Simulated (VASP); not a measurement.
# Si in VASP: further runs, part 2 of 2

VASP 6.6.1. Earlier steps stand in the parts before.

### Step 4. Single point, PBE

Input file INCAR:

```
  PREC = Accurate
  ENCUT = 520
  EDIFF = 1E-6
  ISMEAR = -1
  SIGMA = 0.1
  LREAL = False
  LASPH = True
  NELM = 100
  ALGO = Normal
  ISIF = 2
  LWAVE = False
  LCHARG = False
  GGA = PE
  NBANDS = 8
```

Input file KPOINTS:

```
Automatic mesh
0
Gamma
  16 16 14
```

Input file POSCAR:

```
Si
1.0
    2.5270000000     -0.0063175000      0.0000000000
   -1.2689711250      2.1916087500      0.0000000000
    0.0000000000      0.0000000000      2.3730000000
Si
1
Direct
    0.0000000000      0.0000000000      0.0000000000
```

Potentials or basis: VASP PAW PBE potentials, release 64 (Si).

Command:

```console
> cat potpaw_PBE.64/Si/POTCAR > POTCAR
> mpirun -np 1 vasp_std > vasp.out
```

OUTCAR:

```text
PREC = Accurate
   ENCUT = 520
   EDIFF = 1E-6
   ISMEAR = -1
   LREAL = False
   LASPH = True
   NELM = 100
   ISIF = 2
   GGA = PE

 ion  position               nearest neighbor table
   1  0.000  0.000  0.000-

  LATTYP: Found a simple monoclinic cell.
 ALAT       =     2.5215341556
 B/A-ratio  =     0.9410937364
 C/A-ratio  =     1.0021707980
 COS(beta)  =    -0.4967458917

  Lattice vectors:

 A1 = (   1.2580288750,   2.1852912500,   0.0000000000)
 A2 = (   0.0000000000,   0.0000000000,  -2.3730000000)
 A3 = (  -2.5270000000,   0.0063175000,   0.0000000000)

Analysis of symmetry for initial positions (statically):
=====================================================================
 Subroutine PRICEL returns:
 Original cell was already a primitive cell.

 Routine SETGRP: Setting up the symmetry group for a
 simple monoclinic supercell.

 Subroutine GETGRP returns: Found  4 space group operations
 (whereof  4 operations were pure point group operations)
 out of a pool of  4 trial point group operations.

The static configuration has the point symmetry C_2h.

Analysis of symmetry for dynamics (positions and initial velocities):
=====================================================================
 Subroutine PRICEL returns:
 Original cell was already a primitive cell.

 Routine SETGRP: Setting up the symmetry group for a
 simple monoclinic supercell.

 Subroutine GETGRP returns: Found  4 space group operations
 (whereof  4 operations were pure point group operations)
 out of a pool of  4 trial point group operations.

The dynamic configuration has the point symmetry C_2h.

 Subroutine INISYM returns: Found  4 space group operations
 (whereof  4 operations are pure point group operations),
 and found     1 'primitive' translations

----------------------------------------------------------------------------------------

                                     Primitive cell

  volume of cell :      13.1231

  direct lattice vectors                    reciprocal lattice vectors
     2.527000000 -0.006317500  0.000000000     0.396299815  0.229462956  0.000000000
    -1.268971125  2.191608750  0.000000000     0.001142368  0.456947269  0.000000000
     0.000000000  0.000000000  2.373000000     0.000000000  0.000000000  0.421407501

  length of vectors
     2.527007897  2.532476383  2.373000000     0.457937541  0.456948697  0.421407501

  position of ions in fractional coordinates (direct lattice)
     0.000000000  0.000000000  0.000000000

  ion indices of the primitive-cell ions
   primitive index   ion index
                 1           1

----------------------------------------------------------------------------------------

 KPOINTS: Automatic mesh

Automatic generation of k-mesh.
 Grid dimensions read from file:
 generate k-points for:   16   16   14

 Generating k-lattice:

  Cartesian coordinates                     Fractional coordinates (reciprocal lattice)
     0.024768738  0.014341435  0.000000000     0.062500000  0.000000000  0.000000000
     0.000071398  0.028559204  0.000000000     0.000000000  0.062500000  0.000000000
     0.000000000  0.000000000  0.030100536     0.000000000  0.000000000  0.071428571

  Length of vectors
     0.028621096  0.028559294  0.030100536

  Shift w.r.t. Gamma in fractional coordinates (k-lattice)
     0.000000000  0.000000000  0.000000000

 Subroutine IBZKPT returns following result:
 ===========================================

 Found   1040 irreducible k-points:

 Following reciprocal coordinates:
            Coordinates               Weight
  0.000000  0.000000  0.000000      1.000000
  0.062500 -0.000000  0.000000      2.000000
  0.125000 -0.000000  0.000000      2.000000
  0.187500  0.000000  0.000000      2.000000
  0.250000 -0.000000  0.000000      2.000000
  0.312500 -0.000000  0.000000      2.000000
[... 16 lines left out ...]
 -0.187500  0.062500  0.000000      2.000000
 -0.125000  0.062500  0.000000      2.000000
 [... further k-points ...]
   k-points           NKPTS =   1040   k-points in BZ     NKDIM =   1040   number of bands    NBANDS=      8
   number of dos      NEDOS =    301   number of ions     NIONS =      1
   total plane-waves  NPLWV =   7200
   dimension x,y,z NGX =    20 NGY =   20 NGZ =   18
   dimension x,y,z NGXF=    40 NGYF=   40 NGZF=   36
   ions per type =               1
   NGX,Y,Z   is equivalent  to a cutoff of  13.16, 13.13, 12.61 a.u.
   NGXF,Y,Z  is equivalent  to a cutoff of  26.32, 26.26, 25.22 a.u.
 SYSTEM =  unknown system
   PREC   = accura    normal or accurate (medium, high low for compatibility)
   ISTART =      0    job   : 0-new  1-cont  2-samecut
   ICHARG =      2    charge: 1-file 2-atom 10-const
   ISPIN  =      1    spin polarized calculation?
   LNONCOLLINEAR =      F non collinear calculations
   LSORBIT =      F    spin-orbit coupling
   LASPH  =      T    aspherical Exc in radial PAW
   ENCUT  =  520.0 eV  38.22 Ry    6.18 a.u.   4.70  4.71  4.41*2*pi/ulx,y,z
   NELM   =    100;   NELMIN=  2; NELMDL= -5     # of ELM steps
   EDIFF  = 0.1E-05   stopping-criterion for ELM
   LREAL  =      F    real-space projection
   EDIFFG = 0.1E-04   stopping-criterion for IOM
   NSW    =      0    number of steps for IOM
   IBRION =     -1    ionic relax: 0-MD 1-quasi-New 2-CG
   NFREE  =      0    steps in history (QN), initial steepest desc. (CG)
   ISIF   =      2    stress and relaxation
   ISYM   =      2    0-nonsym 1-usesym 2-fastsym
   POTIM  = 0.5000    time-step for ionic-motion
   TEBEG  =    0.0;   TEEND  =   0.0 temperature during run
   PSTRESS=    0.0 pullay stress
   NELECT =       4.0000    total number of electrons
   NUPDOWN=      -1.0000    fix difference up-down
   EMIN   =  10.00;   EMAX   =-10.00  energy-range for DOS
   EFERMI =   0.00;   METHOD = LEGACY
   ISMEAR =    -1;   SIGMA  =   0.10  broadening in eV -4-tet -1-fermi 0-gaus
   EFERMI_NEDOS =   21; number of points for ismear=-14 and -15
   IALGO  =     38    algorithm
   IMIX   =      4    mixing-type and parameters
     AMIX     =   0.40;   BMIX     =  1.00
     AMIX_MAG =   1.60;   BMIX_MAG =  1.00
  volume/ion in A,a.u.               =      13.12        88.56
  Fermi-wavevector in a.u.,A,eV,Ry     =   1.101749  2.082003 16.515433  1.213850
  Thomas-Fermi vector in A             =   2.238181
   LORBIT       =      0    0 simple, 1 ext, 2 COOP (PROOUT), +10 PAW based schemes
   GGA     = PE    functional components
   LHFCALC =     F    Hartree Fock is set to
   AEXX    =    0.0000 exact exchange contribution
   IVDW    =     0    specifies the selected vdW correction
   LEPSILON=     F    determine dielectric tensor
   LRPA    =     F    only Hartree local field effects (RPA)
 non-spin polarized calculation
  energy-cutoff  :      520.00
  volume of cell :       13.12
 maximum number of plane-waves:       367
   NGX =  9   NGY =  9   NGZ =  9

 number of electron       4.0000000 magnetization

 Free energy of the ion-electron system (eV)
  ---------------------------------------------------
  ext. energy  EPLUGINS =         0.00000000
  ---------------------------------------------------
  free energy    TOTEN  =        -5.00920943 eV

  energy without entropy =       -4.99705124  energy(sigma->0) =       -5.00313034

 E-fermi :  11.2181     XC(G=0): -11.5262

 val. band max:       11.2125078529   @ k =   0.1250   0.5000   0.5000
 cond. band min:      11.2199691028   @ k =  -0.3125   0.0625   0.0714
 fundamental gap:      0.0074612499
 Fermi energy:        11.2180869026

 k-point     1 :       0.0000    0.0000    0.0000
  band No.  band energies     occupation
      1      -3.9706      2.00000
      2      18.7990      0.00000
      3      20.1017      0.00000
      4      22.7379      0.00000
      5      22.8622      0.00000
      6      23.8182      0.00000
      7      24.0042      0.00000
      8      29.5284      0.00000

 k-point     2 :       0.0625   -0.0000    0.0000
  band No.  band energies     occupation
      1      -3.8518      2.00000
      2      18.4742      0.00000
      3      20.2007      0.00000
      4      21.5869      0.00000
      5      21.6765      0.00000
      6      24.2969      0.00000
      7      25.1054      0.00000
      8      30.8319      0.00000
[... 221 lines left out ...]
 k-point    23 :      -0.1875    0.0625    0.0000
  band No.  band energies     occupation
      1      -3.1427      2.00000
      2      16.0129      0.00000
      3      17.9401      0.00000
      4      20.7920      0.00000
      5      21.1774      0.00000
      6      24.9307      0.00000
      7      27.7006      0.00000
      8      34.6518      0.00000

 k-point    24 :      -0.1250    0.0625    0.0000
  band No.  band energies     occupation
      1      -3.6160      2.00000
      2      17.6908      0.00000
      3      19.7133      0.00000
      4      20.3972      0.00000
      5      21.4063      0.00000
      6      24.6948      0.00000
      7      26.1684      0.00000
      8      32.7838      0.00000

 [... further k-points ...]
[... 5 lines left out ...]
  --------------------------------------------------------------------------------------
  -------------------------------------------------------------------------------------
  Total        1.7097650      1.7107921      1.6576956      0.0092782      0.0000000      0.0000000
  in kB      208.7421239    208.8675260    202.3850719      1.1327558      0.0000000      0.0000000
  external PRESSURE =     206.6649073 kB  Pullay stress =       0.0000000 kB

 VOLUME and BASIS-vectors are now :
 -----------------------------------------------------------------------------
  energy-cutoff  :      520.00
  volume of cell :       13.12
      direct lattice vectors                 reciprocal lattice vectors
     2.527000000 -0.006317500  0.000000000     0.396299815  0.229462956  0.000000000
    -1.268971125  2.191608750  0.000000000     0.001142368  0.456947269  0.000000000
     0.000000000  0.000000000  2.373000000     0.000000000  0.000000000  0.421407501

 POSITION                                       TOTAL-FORCE (eV/Angst)
 -----------------------------------------------------------------------------------
      0.00000      0.00000      0.00000        -0.000000      0.000000      0.000000
 -----------------------------------------------------------------------------------
    total drift:                               -0.000000     -0.000000      0.000000

  FREE ENERGIE OF THE ION-ELECTRON SYSTEM (eV)
  ---------------------------------------------------
  free  energy   TOTEN  =        -5.0092094290 eV

  energy  without entropy=       -4.9970512413  energy(sigma->0) =       -5.00313034
```

It took 68 s on 1 thread of Intel Xeon Platinum 8259CL at 2.50GHz (Skylake/Cascade Lake), shared host; peak memory 0.19 GiB.

Results:

* Free energy: -5.0092 eV
* Pressure: 20.7 GPa
* Band gap on the k mesh: zero (band 2 reaches 18.80 eV, above the bottom of band 3 at 6.67 eV)

Levels at points of the mesh, in eV from the Fermi level:
```csv
k point,band 1,band 2,band 3,band 4,band 5,band 6
"(0.00, 0.00, 0.00)",-15.19,7.58,8.88,11.52,11.64,12.60
"(0.50, 0.00, 0.00)",-7.92,-7.55,5.57,6.51,14.56,15.91
"(0.00, 0.50, 0.00)",-7.97,-7.57,5.67,6.57,14.52,15.90
"(0.50, 0.50, 0.00)",-8.01,-7.58,5.77,6.63,14.48,15.90
"(0.00, 0.00, 0.50)",-9.68,-8.03,15.65,15.81,15.83,15.94
"(0.50, 0.00, 0.50)",-3.19,-2.30,-1.45,0.97,9.82,12.75
"(0.00, 0.50, 0.50)",-3.20,-2.34,-1.50,0.95,9.92,12.84
"(0.50, 0.50, 0.50)",-3.22,-2.37,-1.55,0.94,10.01,12.92
```

### Step 5. The runs side by side

```tsv
cell	gap on the mesh (eV)	pressure (GPa)
a = 2.527, b = 2.527, c = 2.373 Å, angles 90.0, 90.0, 120.0°, 1 atom	none	20.7
a = 2.527, b = 2.538, c = 2.373 Å, angles 90.0, 90.0, 120.4°, 1 atom	none	20.7
a = 2.527, b = 2.532, c = 2.373 Å, angles 90.0, 90.0, 120.2°, 1 atom	none	20.7
```

Alike in all rows: task single point; level PBE; potentials or basis VASP PAW PBE potentials, release 64 (Si); no spin polarisation; k mesh 16 × 16 × 14; cutoff (eV) 520; smearing fermi-dirac 0.1 eV.

Total energies depend on the potentials used, so only differences within one code and one set of settings carry meaning.
